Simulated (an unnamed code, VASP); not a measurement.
**Cross-check of Ga2SeS between VASP and the unnamed code**

Wanted: the spread between two codes on one cell, functional and k mesh. The structure shown is the end of the unnamed-code relaxation below.

Program: the unnamed code. Level of theory: plane waves, with VASP 6.6.1 beside it; LDA. Results are calculated unless marked as measured.

## (1) Starting point

The cell holds 4 atoms: 1 Se, 2 Ga and 1 S. Cell: a = 3.630 Å, b = 3.630 Å, c = 33.206 Å, α = 90.0°, β = 90.0°, γ = 60.0°. As first built, before any earlier steps moved the atoms or strained the cell (in the runner's words): the S of the upper face replaced by Se in a single layer of GaS. Vacuum lies along c. The height across the vacuum is the one that the program set for its solve, not the one typed.

## (2) the unnamed code: relaxation, LDA

The unnamed code runs on its default PAW (the set named soft_2) files.

This run makes the geometry at which the two programs are then compared.

input.yaml reads:

```yaml
crystal:
  lattice:
    - [3.7108056384, -5.8e-09, 0.0]
    - [1.8554028242, 3.2136519485, 0.0]
    - [0.0, 0.0, 20.56739631]
  atoms:
    - { symbol: Se, position: [0.0, 0.0, 0.61433657] }
    - { symbol: Ga, position: [0.6666666667, 0.6666666667, 0.56098839] }
    - { symbol: Ga, position: [0.6666666667, 0.6666666667, 0.43901161] }
    - { symbol: S, position: [0.3333333333, 0.3333333333, 0.38566343] }
  periodic: [true, true, false]
kpoints:
  mp_grid: { grid: [7, 7, 1] }
scf:
  occupations: { method: fermi_dirac, width: 0.05 }
hamiltonian:
  xc: lda
output:
  forces: true
  stress: true
relax:
  f_tol: 0.02
  max_steps: 50
  cell: {}
```

Launch:

```
dft run input.yaml --threads 1 --pin off --max-ram 4096MiB --backend cpu --events-out ev --progress --plain --runs-dir out
```

Numbers of over 12 decimals in the logs are rounded to 6 here.

Output:

```text
Warning: crystal.periodic: the lattice vector that does not repeat stood 0.000° off the slab's normal, 20.567 Å along it as the deck builds it. The run solves the slab on a vector along the normal, 33.206 Å long, with every atom where it was (on the deck's vector they left 15.86 Å outside them, and the widest stretch free of ions among them is 2.51 Å). A fractional position that the run reports is one of the run's ce [...]
crystal.periodic: the lattice vector that does not repeat stood 0.000° off the slab's normal, 20.567 Å along it as the deck builds it. The run solves the slab on a vector along the normal, 33.206 Å long, with every atom where it was (on the deck's vector they left 15.86 Å outside them, and the widest stretch free of ions among them is 2.51 Å). A fractional position that the run reports is one of the run's cell, which [...]
Engine: dft, aarch64-unknown-linux-gnu
Pseudopotentials: kind: paw
Pseudopotential: Se, paw, valence charge 16, recommended cutoff 420 eV (normal), Se.paw
Pseudopotential: Ga, paw, valence charge 13, recommended cutoff 420 eV (normal), Ga.paw
Pseudopotential: S, paw, valence charge 6, recommended cutoff 420 eV (normal), S.paw
Functional definition: SPW92
  exchange = slater_x
  correlation = pw_c
Crystal: 4 atoms, lattice volume = 395.994 Å³
Basis set: ecut = 420 eV, 7803 PW (Γ)
Bands: 29, of which v1, the nominal top of the filled ones, is band 24 counted from 1 (23 counted from 0)
Symmetry: 6 space group operations
Space group: P3m1 (ITA 156), of the structure as read, at distance tolerance 7.3e-5 Å
k-points: 8 of 49 (time reversal used)
Non-local potential: Se, projectors of the file, l = 0: 2, l = 1: 2, l = 2: 3, l = 3: 1
Non-local potential: Ga, projectors of the file, l = 0: 2, l = 1: 2, l = 2: 3, l = 3: 1
Non-local potential: S, projectors of the file, l = 0: 2, l = 1: 2, l = 2: 2
PAW form: soft (Blöchl's): semilocal exchange-correlation on the pseudo side does not see the compensation charge
PAW frozen core: Se, regenerated for the run's functional, and the local potential with it (the file was generated under x = pbe(κ = 0.804, μ = 0.219515), c = pbe(β = 0.066725))
PAW frozen core: Ga, regenerated for the run's functional, and the local potential with it (the file was generated under x = pbe(κ = 0.804, μ = 0.219515), c = pbe(β = 0.066725))
PAW frozen core: S, regenerated for the run's functional, and the local potential with it (the file was generated under x = pbe(κ = 0.804, μ = 0.219515), c = pbe(β = 0.066725))
PAW one-centre angular grid: Se, 590 points (default); XC on 64 Gauss nodes
PAW one-centre angular grid: Ga, 590 points (default); XC on 64 Gauss nodes
[...]
SCF iter   2: F=—  HF=-13668.990052 eV  |F-HF|=—  |Δ(HF+E_count)|=   9.83e-3  Δρ=2.70e-3  dr2=2.17e-1  ethr=2.01e-4  ⟨swp⟩=5.6  Hψ=574  notcnv=0  defer=4
SCF iter   3: F=—  HF=-13668.965732 eV  |F-HF|=—  |Δ(HF+E_count)|=   2.43e-2  Δρ=1.49e-3  dr2=6.24e-3  ethr=2.01e-4  ⟨swp⟩=4.2  Hψ=431  notcnv=0  defer=6
SCF iter   4: F=—  HF=-13668.964511 eV  |F-HF|=—  |Δ(HF+E_count)|=   1.22e-3  Δρ=4.52e-4  dr2=1.38e-3  ethr=1.30e-5  ⟨swp⟩=2.9  Hψ=428  notcnv=0  defer=6
SCF iter   5: F=—  HF=-13668.964280 eV  |F-HF|=—  |Δ(HF+E_count)|=   2.31e-4  Δρ=1.17e-4  dr2=4.02e-5  ethr=2.88e-6  ⟨swp⟩=2.4  Hψ=310  notcnv=0  defer=6
SCF iter   6: F=—  HF=-13668.964280 eV  |F-HF|=—  |Δ(HF+E_count)|=   2.72e-7  Δρ=3.57e-5  dr2=8.42e-6  ethr=8.38e-8  ⟨swp⟩=2.9  Hψ=420  notcnv=0  defer=6
SCF iter   7: F=—  HF=-13668.964278 eV  |F-HF|=—  |Δ(HF+E_count)|=   1.49e-6  Δρ=1.58e-5  dr2=6.46e-7  ethr=1.75e-8  ⟨swp⟩=3.4  Hψ=444  notcnv=0  defer=6
SCF iter   8: F=-13668.964278 eV  HF=-13668.964278 eV  |F-HF|=9.84e-8  |Δ(HF+E_count)|=   1.22e-8  Δρ=3.81e-6  dr2=4.12e-8  ethr=8.33e-10  ⟨swp⟩=6.1  Hψ=1119  notcnv=0
SCF 2 converged in 8 iterations: F = -13668.964278 eV  dr2 = 4.12e-8
relax step   2: F+E_penalty+E_count = -13668.96427834 eV  Δ(F+E_penalty+E_count) = -1.239e-1 eV  max|allowed force component| = 1.677e-1 eV/Å  Δτ_max = 0.0987 Å  P = -1.128 N/m  Ω = 385.158 Å³  energy of the carried Pulay correction = +4.335e-4 eV  fix = [c, alpha, beta]  reactions: c -0.000 N/m  (8 SCF iters, dr2 threshold 4.00e-7 eV, accepted)
[...]
relax step   3: F+E_penalty+E_count = -13668.97069186 eV  Δ(F+E_penalty+E_count) = -6.414e-3 eV  max|allowed force component| = 7.726e-2 eV/Å  Δτ_max = 0.0028 Å  P = -0.296 N/m  Ω = 380.713 Å³  energy of the carried Pulay correction = +6.148e-4 eV  fix = [c, alpha, beta]  reactions: c -0.000 N/m  (6 SCF iters, dr2 threshold 4.00e-7 eV, accepted)
[...]
relax step   4: F+E_penalty+E_count = -13668.97137985 eV  Δ(F+E_penalty+E_count) = -6.880e-4 eV  max|allowed force component| = 3.931e-3 eV/Å  Δτ_max = 0.0055 Å  P = +0.013 N/m  Ω = 378.851 Å³  energy of the carried Pulay correction = +6.914e-4 eV  fix = [c, alpha, beta]  reactions: c +0.000 N/m  (5 SCF iters, dr2 threshold 3.73e-7 eV, accepted)
[...]
relax step   5: F+E_penalty+E_count = -13668.97068348 eV  Δ(F+E_penalty+E_count) = +6.964e-4 eV  max|allowed force component| = 4.077e-3 eV/Å  Δτ_max = 0.0000 Å  P = +0.012 N/m  Ω = 378.851 Å³  fix = [c, alpha, beta]  reactions: c +0.000 N/m  stress off target by 1.21e-2 N/m on what of the cell is left free  SCF on the basis re-selected at this cell (its energy is not comparable with the rows above)  (8 SCF iters)
basis re-selected at this cell: Δ(F+E_penalty+E_count) = +6.964e-4 eV, ΔP = -0.001 N/m vs the last step (what re-selecting the basis moved, of the pressure what is left beyond the Pulay correction that the steps carried, after the strain that the cell walked since its last selection, with what the two solves' SCF thresholds leave and, on support functions, any second-order correction that the steps lacked; it is no m [...]
SCF converged after 8 iterations
Free energy (F): -13668.970683 eV
Harris-Foulkes:  -13668.970683 eV  (|F-HF|=4.91e-11)
Internal energy: -13668.970683 eV  (E = F + TS)
E sigma→0 (E₀):  -13668.970683 eV
Fermi energy:    -5.033491 eV
--- Per-component energies (eV) ---
  E_band       = -1143.966876
  E_kinetic    = 459.286724
  E_local      = -120582.047732  (includes V_loc(G=0)·N_el)
  E_nonlocal   = 293.722942
  E_hartree    = 59803.927216
  E_xc         = -337.712685
  E_vxc        = -303.702976  (∫ρ·V_xc dr)
  E_paw        = -6221.016619  (= ΣΔE_a)
  E_vpaw       = -619.079394  (= ΣTr[D̂ρ^β])
  E_aug_tail   = -0.000828  (compensation charges beyond the density's cutoff)
  E_ewald      = 52909.042779
  E_core_change = 5.827520  (= ΣΔE_core)
  E_smearing   = -0.000000  (= −TS)
  E_closure    = 0.000000  (closes the sum)
  Σ components = -13668.970683   (vs F -13668.970683, Δ=0.00e0)
--- Forces (eV/Å), atoms counted from 1 ---
  atom   1  Se    -0.00000000    -0.00000000     0.00146668
  atom   2  Ga    -0.00000000     0.00000000    -0.00379488
  atom   3  Ga    -0.00000000    -0.00000000     0.00042929
  atom   4  S      0.00000000     0.00000000     0.00302554
  max |Σ_I F_I| component: 1.13e-3 eV/Å
--- 2D stress c σ (N/m, compression-positive) ---
        0.012066       0.000000      -0.000000
        0.000000       0.012066      -0.000000
       -0.000000      -0.000000       0.000000
  P = ½ c Tr σ = 0.0121 N/m
--- Relaxed structure (4 steps of the walk, 4 accepted, 1 SCFs on fresh bases) ---
  F+E_penalty+E_count = -13668.97068348 eV   max|allowed force component| = 4.077e-3 eV/Å   (the final SCF, on the basis selected at the relaxed cell)
  cell:  # Å, volume = 378.8512 Å³
    - [3.629593, -5.660106195895766e-9, 0]
    - [1.814797, 3.143320, 0]
    - [0, 0, 33.206422]
  atoms:
    - { symbol: Se, position: [-2.7749803282085064e-17, 2.35604993060179e-18, 0.380621] }
    - { symbol: Ga, position: [0.666667, 0.666667, 0.344579] }
    - { symbol: Ga, position: [0.666667, 0.666667, 0.272320] }
    - { symbol: S, position: [0.333333, 0.333333, 0.241241] }
```

It took 33 s on 1 thread of Arm Neoverse V2, shared host; peak memory 0.46 GiB.

In the SCF lines HF is the Harris–Foulkes energy and dr2 the Hartree energy of the density residual, in eV; the loop may stop once dr2 is under the threshold and the program's other checks hold. Hψ counts applications of the Hamiltonian.

## (3) VASP: single point, LDA

The same cell, functional (in two slightly different forms), mesh and smearing now go to VASP, with its own data sets.

Lines of VASP's logs that name or quote its potential files are left out.

INCAR reads:

```
SYSTEM = Ga2SeS
PREC = Accurate
ENCUT = 400
EDIFF = 1E-06
NELM = 120
ISMEAR = -1
SIGMA = 0.05
LREAL = .FALSE.
ALGO = Normal
GGA = CA
NBANDS = 25
LORBIT = 11
LWAVE = .FALSE.
LCHARG = .FALSE.
ISIF = 2
LDIPOL = .TRUE.
IDIPOL = 3
DIPOL = 0.5 0.5 0.31
LVHAR = .TRUE.
LASPH = .TRUE.
GGA_COMPAT = .FALSE.
EFERMI = MIDGAP
NELMDL = -8
```

POSCAR reads:

```
Ga2SeS
1.0
    3.6295932366     -0.0000000057      0.0000000000
    1.8147966232      3.1433199455      0.0000000000
    0.0000000000      0.0000000000     33.2064221917
Se Ga S
1 2 1
Direct
    0.0000000000      0.0000000000      0.3806205038
    0.6666666667      0.6666666667      0.3445786778
    0.6666666667      0.6666666667      0.2723195620
    0.3333333333      0.3333333333      0.2412414089
```

KPOINTS reads:

```
Automatic mesh
0
Gamma
7 7 1
0 0 0
```

Potentials, in the order of the species: Se, Ga_d and S (LDA family, release 64).

Launch:

```
mpirun -np 1 vasp_std
```

Output:

```text
[banner, memory and clock lines left out]
running    1 mpi-ranks, on    1 nodes
 distrk:  each k-point on    1 cores,    1 groups
 distr:  one band on    1 cores,    1 groups

 POSCAR found type information on POSCAR SeGaS
 POSCAR found :  3 types and       4 ions
 LDA part: xc-table for (Slater(with rela. corr.)+CA(PZ))
 , standard interpolation
 POSCAR, INCAR and KPOINTS ok, starting setup
 FFT: planning ... GRIDC
 FFT: planning ... GRID_SOFT
 FFT: planning ... GRID
 WAVECAR not read
 entering main loop
       N       E                     dE             d eps       ncg     rms          rms(c)
DAV:   1     0.233501762140E+03    0.23350E+03   -0.14801E+04   488   0.109E+03
DAV:   2     0.102638683155E+02   -0.22324E+03   -0.21907E+03   501   0.254E+02
DAV:   3    -0.177010279354E+02   -0.27965E+02   -0.27784E+02   568   0.964E+01
DAV:   4    -0.187395876706E+02   -0.10386E+01   -0.10372E+01   592   0.206E+01
DAV:   5    -0.187526982296E+02   -0.13111E-01   -0.13107E-01   592   0.237E+00
DAV:   6    -0.187530780934E+02   -0.37986E-03   -0.37983E-03   624   0.379E-01
DAV:   7    -0.187530874183E+02   -0.93249E-05   -0.93250E-05   584   0.600E-02
DAV:   8    -0.187530876372E+02   -0.21886E-06   -0.21872E-06   496   0.972E-03    0.743E+00
DAV:   9    -0.183456527751E+02    0.40743E+00   -0.70700E-01   600   0.156E+01    0.483E+00
DAV:  10    -0.182657557931E+02    0.79897E-01   -0.48882E-01   490   0.516E+00    0.675E-01
DAV:  11    -0.182625422071E+02    0.32136E-02   -0.78162E-02   487   0.359E+00    0.626E-01
DAV:  12    -0.182623336273E+02    0.20858E-03   -0.62231E-03   543   0.159E+00    0.128E-01
DAV:  13    -0.182623213000E+02    0.12327E-04   -0.18206E-03   480   0.685E-01    0.845E-02
DAV:  14    -0.182624371909E+02   -0.11589E-03   -0.57131E-04   470   0.477E-01    0.400E-02
[...]
DAV:  19    -0.182631177051E+02   -0.14110E-03   -0.19684E-05   394   0.369E-02    0.481E-03
DAV:  20    -0.182631585864E+02   -0.40881E-04   -0.23674E-06   423   0.192E-02    0.293E-03
DAV:  21    -0.182631842926E+02   -0.25706E-04   -0.70929E-07   366   0.587E-03    0.150E-03
DAV:  22    -0.182631989639E+02   -0.14671E-04   -0.33740E-07   360   0.631E-03    0.910E-04
DAV:  23    -0.182632055347E+02   -0.65708E-05   -0.17824E-07   356   0.544E-03    0.636E-04
DAV:  24    -0.182632073948E+02   -0.18601E-05   -0.89939E-08   359   0.338E-03    0.192E-04
DAV:  25    -0.182632085708E+02   -0.11760E-05   -0.38791E-08   342   0.127E-03    0.266E-04
DAV:  26    -0.182632089329E+02   -0.36208E-06   -0.76499E-09   331   0.176E-03
   1 F= -.18263209E+02 E0= -.18263209E+02  d E =-.909815E-10
```

From OUTCAR (step 3):

```text
ion  position               nearest neighbor table
   1  0.000  0.000  0.381-   2 2.41   2 2.41   2 2.41
   2  0.667  0.667  0.345-   3 2.40   1 2.41   1 2.41   1 2.41
   3  0.667  0.667  0.272-   4 2.34   4 2.34   4 2.34   2 2.40
   4  0.333  0.333  0.241-   3 2.34   3 2.34   3 2.34

  LATTYP: Found a hexagonal cell.
 ALAT       =     3.6295932366
 C/A-ratio  =     9.1487998866

 Subroutine GETGRP returns: Found  6 space group operations
 (whereof  6 operations were pure point group operations)

The static configuration has the point symmetry C_3v.

 Found      8 irreducible k-points:

   k-points           NKPTS =      8   k-points in BZ     NKDIM =      8   number of bands    NBANDS=     25

   dimension x,y,z NGX =    24 NGY =   24 NGZ =  224
   dimension x,y,z NGXF=    48 NGYF=   48 NGZF=  448

   ENCUT  =  400.0 eV  29.40 Ry    5.42 a.u.   5.92  5.92 54.15*2*pi/ulx,y,z

   NELECT =      38.0000    total number of electrons

 k-points in reciprocal lattice and weights: Automatic mesh
   0.00000000  0.00000000  0.00000000       0.020
   0.14285714  0.00000000  0.00000000       0.122
   0.28571429  0.00000000  0.00000000       0.122
   0.42857143  0.00000000  0.00000000       0.122
   0.28571429  0.14285714  0.00000000       0.122
   0.42857143  0.14285714  0.00000000       0.245
  -0.42857143  0.14285714  0.00000000       0.122
  -0.42857143  0.28571429  0.00000000       0.122

 dipolmoment           0.000000      0.000000     -0.013313 electrons x Angstroem

 average (electrostatic) potential at core
       1 -67.6105       2 -74.6023       3 -74.7735       4 -95.4592

 E-fermi :  -2.9015

 k-point     1 :       0.0000    0.0000    0.0000
  band No.  band energies     occupation
    ...
     15      -5.1231      2.00000
     16      -5.1231      2.00000
     17      -4.1410      2.00000
     18      -4.1410      2.00000
     19      -4.1394      2.00000
     20      -1.7841      0.00000
     21      -0.5747      0.00000
     22       1.0408      0.00000
     23       1.0408      0.00000
     24       1.6002      0.00000
    ...

 k-point     2 :       0.1429    0.0000    0.0000
  band No.  band energies     occupation
    ...
     15      -6.2601      2.00000
     16      -5.5860      2.00000
     17      -5.4142      2.00000
     18      -4.4931      2.00000
     19      -4.0189      2.00000
     20      -0.9149      0.00000
     21       0.1254      0.00000
     22       0.5023      0.00000
     23       1.4064      0.00000
     24       1.7153      0.00000
    ...

 k-point     3 :       0.2857    0.0000    0.0000
  band No.  band energies     occupation
    ...
     15      -7.3655      2.00000
     16      -6.3802      2.00000
     17      -5.9608      2.00000
     18      -5.1250      2.00000
     19      -4.2432      2.00000
     20      -1.3027      0.00000
     21      -0.5472      0.00000
     22       0.1561      0.00000
     23       1.7513      0.00000
     24       2.2884      0.00000
    ...

  Total       -0.0062478     -0.0062478      0.0049344      0.0000000      0.0000000      0.0000000
  in kB       -0.0264222     -0.0264222      0.0208676      0.0000000      0.0000000      0.0000000
  external PRESSURE =      -0.0106589 kB  Pullay stress =       0.0000000 kB

  energy-cutoff  :      400.00
  volume of cell :      378.85
      direct lattice vectors                 reciprocal lattice vectors
     3.629593237 -0.000000006  0.000000000     0.275512966 -0.159067486  0.000000000
     1.814796623  3.143319946  0.000000000     0.000000000  0.318134971  0.000000000
     0.000000000  0.000000000 33.206422192     0.000000000  0.000000000  0.030114657

 POSITION                                       TOTAL-FORCE (eV/Angst)
 -----------------------------------------------------------------------------------
      0.00000      0.00000     12.63905         0.000000     -0.000000      0.048534
      3.62959      2.09555     11.44223        -0.000000      0.000000     -0.028975
      3.62959      2.09555      9.04276        -0.000000      0.000000     -0.000601
      1.81480      1.04777      8.01076        -0.000000     -0.000000     -0.018957
 -----------------------------------------------------------------------------------
    total drift:                               -0.000000     -0.000000      0.001153

  FREE ENERGIE OF THE ION-ELECTRON SYSTEM (eV)
  ---------------------------------------------------
  free  energy   TOTEN  =       -18.2632089329 eV

  energy  without entropy=      -18.2632089328  energy(sigma->0) =      -18.26320893

 vacuum level on the upper side and lower side of the slab         2.070         2.281

 total charge
# of ion       s       p       d       tot
------------------------------------------
    1        1.473   2.384   0.036   3.894
    2        0.909   0.815  10.006  11.730
    3        0.890   0.785  10.017  11.692
    4        1.343   2.366   0.000   3.709
--------------------------------------------------
tot          4.615   6.350  20.059  31.025

[... 3 further parts left out ...]
```

## (4) Differences

Known differences besides the potentials themselves: the two LDA forms differ slightly; the unnamed code cuts the interaction across the vacuum, VASP repeats the sheet with a dipole correction (LDIPOL); the data sets hold 48 valence electrons in the unnamed code (on its default PAW (the set named soft_2) files) and 38 in VASP; the cutoff is 420 eV in the unnamed code and 400 eV in VASP; VASP's log shows a relativistic correction to its local exchange, the unnamed code's none. Total energies have different zeros and are not compared.

The two programs side by side:

| quantity | unnamed code | VASP | difference |
| --- | --- | --- | --- |
| gap on the k mesh (eV) | 2.219 | 2.235 | -0.016 |

The largest component of a force difference here is 47 meV/Å. A gap on the mesh is an upper bound, since the band edges may lie between its points. Where the cell holds vacuum, a pressure given here is an average over it and none of the material.

## (5) What came out

```json
{"r.m.s. force difference (single point, LDA)": "17 meV/Å"}
```

In words: The r.m.s. force difference is 17 meV/Å (single point, LDA), beyond the 12 meV/Å picked in this series as the mark of a large difference. The data sets hold unlike numbers of valence electrons (48 in the unnamed code and 38 in VASP), so part of the differences may come from the potentials. What causes the difference of the single point, LDA pair stays open here. How closely two codes agree says nothing of how well the functional describes the real material.

[Lines on the potential files, build, host, timing and source positions are cut from VASP's logs without a mark.]

[Logs are printed without paths, hosts, clocks, repeated set-up lines and the standing remarks that a program may print on its own settings, such as how far it seeks lower states.]

[Hosts, paths, dates, database ids (printed as entryN), source tags and the programs' standing remarks are cut or masked in the printed files.]

[VASP runs that did not converge can be left out without a line of their own.]
